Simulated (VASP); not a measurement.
# SnS2 (Berndtite-2T): structure and properties in VASP, part 4 of 5

What structure and properties does PBE + D3(BJ) give SnS2 (Berndtite-2T), and how near are they to the measured ones? The start is a cell from a database of measured crystal structures.

VASP 6.6.1; PBE with D3(BJ); plane waves and PAW (Sn_d, S).

So far, gap on the k-mesh (eV): step 2 (full relaxation (PBE + D3(BJ))) 1.33; step 5 (density of states (PBE + D3(BJ))) 1.28. The relaxed cell has a = 3.666, c = 5.807 Å (conventional setting).

The database entry behind the starting cell differs from later determinations by our own check (c about 0.5 % short), so it need not match the best structure at ambient conditions.

## (7) Elastic constants (PBE + D3(BJ))

IBRION = 6 with ISIF = 3 strains the cell both ways at fixed fractional positions, and adds the ions' share afterwards from the force constants. Stress converges slowly with the basis, so the cutoff is raised.

Input file INCAR:

```
SYSTEM = SnS2
PREC = Accurate
ENCUT = 500
EDIFF = 1E-07
NELM = 100
ISMEAR = 0
SIGMA = 0.05
LREAL = .FALSE.
ALGO = Normal
GGA = PE
IVDW = 12
NBANDS = 19
LORBIT = 11
LWAVE = .FALSE.
LCHARG = .FALSE.
KPAR = 2
IBRION = 6
NFREE = 2
POTIM = 0.015
ISIF = 3
NSW = 1
```

Input file POSCAR:

```
SnS2
1.0
    3.6656858516      0.0000000000      0.0000000000
   -1.8328429258      3.1745770698      0.0000000000
    0.0000000000      0.0000000000      5.8070659401
Sn S
1 2
Direct
    0.0000000000      0.0000000000      0.0000000000
    0.3333333333      0.6666666667      0.2547193894
    0.6666666667      0.3333333333      0.7452806106
```

Input file KPOINTS:

```
Automatic mesh
0
Gamma
8 8 5
0 0 0
```

PAW data sets: Sn_d and S (PBE family, release 64).

The run is started by

```console
$ mpirun -np 2 vasp_std
```

Log:

```text
[... set-up lines as in an earlier step ...]
 entering main loop
       N       E                     dE             d eps       ncg     rms          rms(c)
DAV:   1     0.207989813539E+03    0.20799E+03   -0.12274E+04  1555   0.160E+03
DAV:   2     0.102729844197E+02   -0.19772E+03   -0.19134E+03  1656   0.408E+02
DAV:   3    -0.127754587472E+02   -0.23048E+02   -0.22516E+02  1876   0.119E+02
DAV:   4    -0.136304104344E+02   -0.85495E+00   -0.85336E+00  1870   0.240E+01
[...]
DAV:  12    -0.131476502412E+02   -0.28936E-06   -0.33628E-06  2015   0.132E-02    0.159E-02
DAV:  13    -0.131476521068E+02   -0.18655E-05   -0.36510E-06  1667   0.137E-02    0.617E-03
DAV:  14    -0.131476521021E+02    0.47380E-08   -0.88285E-08  1506   0.215E-03
   1 F= -.14134057E+02 E0= -.14134057E+02  d E =-.322684E-15
 Found     4 degrees of freedom:
 Adding 6 more for cell shape distortion
 Finite differences POTIM= 0.01500 DOF=  10
 -----------------------------------------------------------------------------
|                                                                             |
|     EEEEEEE  RRRRRR   RRRRRR   OOOOOOO  RRRRRR      ###     ###     ###     |
|     E        R     R  R     R  O     O  R     R     ###     ###     ###     |
|     E        R     R  R     R  O     O  R     R     ###     ###     ###     |
|     EEEEE    RRRRRR   RRRRRR   O     O  RRRRRR       #       #       #      |
|     E        R   R    R   R    O     O  R   R                               |
|     E        R    R   R    R   O     O  R    R      ###     ###     ###     |
|     EEEEEEE  R     R  R     R  OOOOOOO  R     R     ###     ###     ###     |
|                                                                             |
|     RE_READ_KPOINTS: the new IBZ does not contain all k-points of the       |
|     original IBZ.                                                           |
|                                                                             |
|     ... try setting KBLOWUP=.FALSE.                                         |
|     ... as a last resort: switch off symmetry                               |
|                                                                             |
|       ---->  I REFUSE TO CONTINUE WITH THIS SICK JOB ... BYE!!! <----       |
|                                                                             |
 -----------------------------------------------------------------------------

1
1
```

Run time: 27 s. Hardware: 2 MPI ranks of AMD EPYC 7R43, shared host.

The run ended with an error.

VASP's message: “RE_READ_KPOINTS: the new IBZ does not contain all k-points of the original IBZ.”. No number of this run is used.

## (8) Elastic constants (PBE + D3(BJ)), try 2

IBRION = 6 with ISIF = 3 strains the cell both ways at fixed fractional positions, and adds the ions' share afterwards from the force constants.

Edit INCAR of step 7 so:

```diff
@@ -21 +21,2 @@
 NSW = 1
+KBLOWUP = .FALSE.
```

POSCAR is that of step 7.

KPOINTS is that of step 7.

The run is started by

```console
$ mpirun -np 2 vasp_std
```

Log:

```text
[banner, memory and clock lines left out]
running    2 mpi-ranks, on    1 nodes
 distrk:  each k-point on    1 cores,    2 groups
 distr:  one band on    1 cores,    1 groups

 POSCAR found type information on POSCAR SnS
 POSCAR found :  2 types and       3 ions
 LDA part: xc-table for (Slater+PW92), standard interpolation
 POSCAR, INCAR and KPOINTS ok, starting setup
 FFT: planning ... GRIDC
 FFT: planning ... GRID_SOFT
 FFT: planning ... GRID
 WAVECAR not read
 WARNING: random wavefunctions but no delay for mixing, default for NELMDL
 entering main loop
       N       E                     dE             d eps       ncg     rms          rms(c)
DAV:   1     0.208245375377E+03    0.20825E+03   -0.12265E+04  1563   0.161E+03
DAV:   2     0.103097393269E+02   -0.19794E+03   -0.19148E+03  1652   0.401E+02
DAV:   3    -0.127652885317E+02   -0.23075E+02   -0.22419E+02  1904   0.119E+02
DAV:   4    -0.136289230838E+02   -0.86363E+00   -0.86154E+00  1848   0.238E+01
DAV:   5    -0.136513614923E+02   -0.22438E-01   -0.22436E-01  2143   0.400E+00    0.866E+00
DAV:   6    -0.131721771708E+02    0.47918E+00   -0.10191E+00  2288   0.111E+01    0.623E+00
DAV:   7    -0.131478064811E+02    0.24371E-01   -0.28884E-01  1835   0.343E+00    0.204E+00
DAV:   8    -0.131472047364E+02    0.60174E-03   -0.26249E-02  2019   0.160E+00    0.633E-01
DAV:   9    -0.131475950602E+02   -0.39032E-03   -0.27633E-03  1785   0.407E-01    0.159E-01
DAV:  10    -0.131475958406E+02   -0.78046E-06   -0.35902E-04  1928   0.132E-01    0.667E-02
DAV:  11    -0.131476498406E+02   -0.54000E-04   -0.77528E-05  1664   0.552E-02    0.208E-02
DAV:  12    -0.131476502243E+02   -0.38367E-06   -0.33725E-06  2021   0.132E-02    0.158E-02
DAV:  13    -0.131476521072E+02   -0.18829E-05   -0.36733E-06  1658   0.138E-02    0.616E-03
DAV:  14    -0.131476521022E+02    0.50550E-08   -0.87865E-08  1509   0.214E-03
   1 F= -.14134057E+02 E0= -.14134057E+02  d E =-.322753E-15
 Found     4 degrees of freedom:
 Adding 6 more for cell shape distortion
 Finite differences POTIM= 0.01500 DOF=  10
 bond charge predicted
       N       E                     dE             d eps       ncg     rms          rms(c)
DAV:   1    -0.132074380283E+02   -0.59786E-01   -0.15723E+00  4549   0.156E+01    0.148E+00
DAV:   2    -0.131707616426E+02    0.36676E-01   -0.11389E-01  4650   0.413E+00    0.687E-01
DAV:   3    -0.131572532557E+02    0.13508E-01   -0.32889E-02  4695   0.244E+00    0.213E-01
DAV:   4    -0.131567600182E+02    0.49324E-03   -0.26460E-03  4957   0.470E-01    0.102E-01
DAV:   5    -0.131565937566E+02    0.16626E-03   -0.24976E-04  5193   0.231E-01    0.469E-02
DAV:   6    -0.131565840362E+02    0.97205E-05   -0.69259E-05  4390   0.892E-02    0.907E-03
DAV:   7    -0.131565842205E+02   -0.18433E-06   -0.32939E-06  4470   0.184E-02    0.521E-03
DAV:   8    -0.131565843658E+02   -0.14528E-06   -0.50654E-07  3849   0.595E-03    0.732E-04
DAV:   9    -0.131565843860E+02   -0.20273E-07   -0.34848E-08  2187   0.170E-03
   2 F= -.14127710E+02 E0= -.14127710E+02  d E =-.659031E-11
[... from here on, the cycles between the ionic steps are left out ...]
   3 F= -.14126746E+02 E0= -.14126746E+02  d E =-.765356E-15
   4 F= -.14127656E+02 E0= -.14127656E+02  d E =-.553648E-19
   5 F= -.14126798E+02 E0= -.14126798E+02  d E =-.505453E-16
   6 F= -.14127973E+02 E0= -.14127973E+02  d E =-.634769E-13
   7 F= -.14128724E+02 E0= -.14128724E+02  d E =-.234296E-16
   8 F= -.14131828E+02 E0= -.14131828E+02  d E =-.106934E-17
   9 F= -.14131828E+02 E0= -.14131828E+02  d E =-.104456E-17
  10 F= -.14131945E+02 E0= -.14131945E+02  d E =-.413550E-15
  11 F= -.14131945E+02 E0= -.14131945E+02  d E =-.204644E-15
  12 F= -.14131940E+02 E0= -.14131940E+02  d E =-.180106E-15
  13 F= -.14131940E+02 E0= -.14131940E+02  d E =-.180026E-15
  14 F= -.14133372E+02 E0= -.14133372E+02  d E =-.325927E-15
  15 F= -.14133372E+02 E0= -.14133372E+02  d E =-.325829E-15
  16 F= -.14132154E+02 E0= -.14132154E+02  d E =-.140490E-15
  17 F= -.14132154E+02 E0= -.14132154E+02  d E =-.140551E-15
  18 F= -.14133606E+02 E0= -.14133606E+02  d E =-.305767E-16
  19 F= -.14133606E+02 E0= -.14133606E+02  d E =-.306334E-16
  20 F= -.14132883E+02 E0= -.14132883E+02  d E =-.251353E-16
 Finite differences progress:
  Degree of freedom:  10/ 10
  Displacement:        1/  2
  Total:              19/ 20
 bond charge predicted
       N       E                     dE             d eps       ncg     rms          rms(c)
DAV:   1    -0.131436501161E+02    0.26423E-02   -0.92770E-01  1520   0.404E+00    0.616E-01
DAV:   2    -0.131468681564E+02   -0.32180E-02   -0.41815E-02  1778   0.123E+00    0.118E-01
DAV:   3    -0.131468611645E+02    0.69919E-05   -0.16376E-03  1917   0.262E-01    0.892E-02
DAV:   4    -0.131468139436E+02    0.47221E-04   -0.13141E-04  1810   0.644E-02    0.556E-02
DAV:   5    -0.131468038312E+02    0.10112E-04   -0.36414E-05  1882   0.360E-02    0.162E-02
DAV:   6    -0.131468043645E+02   -0.53334E-06   -0.12489E-05  2050   0.207E-02    0.173E-02
DAV:   7    -0.131468041528E+02    0.21172E-06   -0.52899E-06  1628   0.130E-02    0.431E-03
DAV:   8    -0.131468042577E+02   -0.10489E-06   -0.53313E-07  1721   0.468E-03    0.357E-03
DAV:   9    -0.131468042906E+02   -0.32916E-07   -0.46430E-08   907   0.156E-03
  21 F= -.14133022E+02 E0= -.14133022E+02  d E =-.166626E-14
 Finite differences progress:
  Degree of freedom:  10/ 10
  Displacement:        2/  2
  Total:              20/ 20
```

The job ended after 15 min (2 MPI ranks; peak memory 0.74 GiB; 30 min of CPU time).

From OUTCAR (step 8):

```text
   ENCUT  =  500.0 eV  36.75 Ry    6.06 a.u.   6.68  6.68 10.59*2*pi/ulx,y,z

   NELECT =      26.0000    total number of electrons

 Edisp (eV)   -0.98659

 E-fermi :   5.1051

 k-point     1 :       0.0000    0.0000    0.0000
  band No.  band energies     occupation
    ...
      9       4.1045      2.00000
     10       4.1045      2.00000
     11       4.3597      2.00000
     12       4.3597      2.00000
     13       4.8555      2.00000
     14       6.6082      0.00000
     15       8.3695      0.00000
     16      10.1701      0.00000
     17      10.1701      0.00000
     18      13.8317      0.00000
    ...

 Edisp (eV)   -0.98622

  Total       0.11307     0.11307     0.19060     0.00000     0.00000    -0.00000
  in kB       2.68070     2.68070     4.51897     0.00000     0.00000    -0.00000
  external pressure =        3.29 kB  Pullay stress =        0.00 kB

 POSITION                                       TOTAL-FORCE (eV/Angst)
 -----------------------------------------------------------------------------------
      0.00000      0.00000      0.00000        -0.000000      0.000000     -0.129582
     -0.00000      2.11638      1.46417        -0.000000     -0.000000      0.144459
      1.83284      1.05819      4.32789         0.000000      0.000000     -0.014877
 -----------------------------------------------------------------------------------
    total drift:                                0.000000     -0.000000     -0.000005

  FREE ENERGIE OF THE ION-ELECTRON SYSTEM (eV)
  ---------------------------------------------------
  free  energy   TOTEN  =       -14.1330217153 eV

  energy  without entropy=      -14.1330217153  energy(sigma->0) =      -14.13302172

  SYMMETRIZED ELASTIC MODULI (kBar)
 Direction    XX          YY          ZZ          XY          YZ          ZX
 --------------------------------------------------------------------------------
 XX        1440.5563    495.7127    526.7558      0.0000    -46.3011      0.0000
 YY         495.7127   1440.5563    526.7558      0.0000     46.3011      0.0000
 ZZ         526.7558    526.7558   1206.4729      0.0000      0.0000      0.0000
 XY           0.0000      0.0000      0.0000    472.4218     -0.0000    -46.3011
 YZ         -46.3011     46.3011      0.0000     -0.0000    447.6213      0.0000
 ZX           0.0000      0.0000      0.0000    -46.3011      0.0000    447.6213
 --------------------------------------------------------------------------------

   1 f  =   10.023020 THz    62.976495 2PiTHz  334.331976 cm-1    41.451863 meV
             X         Y         Z           dx          dy          dz
      0.000000  0.000000  0.000000    -0.000000   -0.000000   -0.591616
     -0.000000  2.116385  1.479172    -0.000000   -0.000000    0.570084
      1.832843  1.058192  4.327894     0.000000    0.000000    0.570084

   2 f  =    9.231460 THz    58.002973 2PiTHz  307.928353 cm-1    38.178233 meV
             X         Y         Z           dx          dy          dz
      0.000000  0.000000  0.000000    -0.000000   -0.000000   -0.000000
     -0.000000  2.116385  1.479172    -0.000000   -0.000000    0.707107
      1.832843  1.058192  4.327894     0.000000    0.000000   -0.707107

   3 f  =    6.195317 THz    38.926326 2PiTHz  206.653538 cm-1    25.621762 meV
             X         Y         Z           dx          dy          dz
      0.000000  0.000000  0.000000     0.000000    0.000000   -0.000000
     -0.000000  2.116385  1.479172     0.000003    0.707107   -0.000000
      1.832843  1.058192  4.327894    -0.000003   -0.707107    0.000000

   4 f  =    6.195317 THz    38.926326 2PiTHz  206.653538 cm-1    25.621762 meV
             X         Y         Z           dx          dy          dz
      0.000000  0.000000  0.000000    -0.000000    0.000000   -0.000000
     -0.000000  2.116385  1.479172     0.707107   -0.000003    0.000000
      1.832843  1.058192  4.327894    -0.707107    0.000003   -0.000000

   5 f  =    6.029271 THz    37.883028 2PiTHz  201.114840 cm-1    24.935051 meV
             X         Y         Z           dx          dy          dz
      0.000000  0.000000  0.000000    -0.000001    0.592844   -0.000000
     -0.000000  2.116385  1.479172     0.000001   -0.569445   -0.000000
      1.832843  1.058192  4.327894     0.000001   -0.569445    0.000000

   6 f  =    6.029271 THz    37.883028 2PiTHz  201.114840 cm-1    24.935051 meV
             X         Y         Z           dx          dy          dz
      0.000000  0.000000  0.000000    -0.592844   -0.000001    0.000000
     -0.000000  2.116385  1.479172     0.569445    0.000001   -0.000000
      1.832843  1.058192  4.327894     0.569445    0.000001    0.000000

   7 f/i=    0.004502 THz     0.028286 2PiTHz    0.150166 cm-1     0.018618 meV
             X         Y         Z           dx          dy          dz
      0.000000  0.000000  0.000000    -0.128487   -0.795002   -0.000000
     -0.000000  2.116385  1.479172    -0.066883   -0.413834   -0.000000
      1.832843  1.058192  4.327894    -0.066883   -0.413834   -0.000000

   8 f/i=    0.004502 THz     0.028286 2PiTHz    0.150166 cm-1     0.018618 meV
             X         Y         Z           dx          dy          dz
      0.000000  0.000000  0.000000     0.795002   -0.128487    0.000000
     -0.000000  2.116385  1.479172     0.413834   -0.066883    0.000000
      1.832843  1.058192  4.327894     0.413834   -0.066883    0.000000

   9 f/i=    0.007789 THz     0.048941 2PiTHz    0.259822 cm-1     0.032214 meV
             X         Y         Z           dx          dy          dz
      0.000000  0.000000  0.000000    -0.000000    0.000000    0.806220
     -0.000000  2.116385  1.479172    -0.000000    0.000000    0.418336
      1.832843  1.058192  4.327894    -0.000000    0.000000    0.418336

 ELASTIC MODULI CONTR FROM IONIC RELAXATION (kBar)
 Direction    XX          YY          ZZ          XY          YZ          ZX
 --------------------------------------------------------------------------------
 XX        -171.9051   -165.6665   -392.3618     -0.0000     32.5222      0.0000
 YY        -165.6665   -171.9051   -392.3618     -0.0000    -32.5222      0.0000
 ZZ        -392.3618   -392.3618   -912.0894     -0.0000      0.0000      0.0000
 XY          -0.0000     -0.0000     -0.0000     -3.1193      0.0000     32.5222
 YZ          32.5222    -32.5222      0.0000      0.0000   -339.0843     -0.0000
 ZX           0.0000      0.0000      0.0000     32.5222     -0.0000   -339.0842
 --------------------------------------------------------------------------------

 TOTAL ELASTIC MODULI (kBar)
 Direction    XX          YY          ZZ          XY          YZ          ZX
 --------------------------------------------------------------------------------
 XX        1268.6512    330.0462    134.3940     -0.0000    -13.7788      0.0000
 YY         330.0462   1268.6512    134.3940     -0.0000     13.7788      0.0000
 ZZ         134.3940    134.3940    294.3835     -0.0000      0.0000      0.0000
 XY          -0.0000     -0.0000     -0.0000    469.3025      0.0000    -13.7789
 YZ         -13.7788     13.7788      0.0000      0.0000    108.5370     -0.0000
 ZX           0.0000      0.0000      0.0000    -13.7789     -0.0000    108.5370
 --------------------------------------------------------------------------------

[... 5 parts as in an earlier step ...]

[... 12 further parts left out ...]
```

CONTCAR:

```
SnS2
   1.00000000000000
     3.6656858516000002    0.0000000000000000    0.0000000000000000
    -1.8328429258000001    3.1745770698000002    0.0000000000000000
     0.0000000000000000    0.0000000000000000    5.8070659401000002
  Sn              S
     1     2
Direct
     0.0000000000000000    0.0000000000000000    0.0000000000000000
     0.3333333332999970    0.6666666667000030    0.2521363293564746
     0.6666666667000030    0.3333333332999970    0.7452806105999983
```

Numbers from this step:

```yaml
irreducible_k_points: 40
pressure_of_the_cell: -0.002634 GPa
largest_force_of_the_cell: 0.004914 eV/Å
mechanically_stable: yes
bulk_modulus_voigt: 44.77 GPa
shear_modulus_voigt: 28.61 GPa
bulk_modulus_hill: 35.55 GPa
shear_modulus_hill: 22.94 GPa
young_s_modulus: 56.64 GPa
poisson_s_ratio: 0.2345
```

Elastic constants with relaxed ions, Voigt order xx yy zz yz xz xy (GPa):

```
126.9  33.0  13.4  -1.4   0.0   0.0
 33.0 126.9  13.4   1.4   0.0   0.0
 13.4  13.4  29.4   0.0   0.0   0.0
 -1.4   1.4   0.0  10.9   0.0   0.0
  0.0   0.0   0.0   0.0  10.9  -1.4
  0.0   0.0   0.0   0.0  -1.4  46.9
```

Elastic constants with clamped ions, Voigt order xx yy zz yz xz xy (GPa):

```
144.1  49.6  52.7  -4.6   0.0   0.0
 49.6 144.1  52.7   4.6   0.0   0.0
 52.7  52.7 120.6   0.0   0.0   0.0
 -4.6   4.6   0.0  44.8   0.0   0.0
  0.0   0.0   0.0   0.0  44.8  -4.6
  0.0   0.0   0.0   0.0  -4.6  47.2
```

B/G is 1.55, which by Pugh's rule of thumb (1.75) points to a brittle solid. With the density of 4.49 g/cm³ the Hill moduli give sound speeds of 3.84 km/s (longitudinal) and 2.26 km/s (transverse), and from their mean a Debye temperature of 264 K.

(Part 4 of 5 ends here.)

[Lines on the potential files, build, host, timing and source positions are cut from VASP's logs without a mark.]

[Logs are printed without paths, hosts, clocks, repeated set-up lines and the standing remarks that a program may print on its own settings, such as how far it seeks lower states.]

[Hosts, paths, dates, database ids (printed as entryN), source tags and the programs' standing remarks are cut or masked in the printed files.]

[A measured line is paired with the nearest computed mode of its activity, which favours agreement.]

[In band tables of VASP the shares of atoms and orbitals are scaled to a sum of 1 inside the atoms' spheres.]
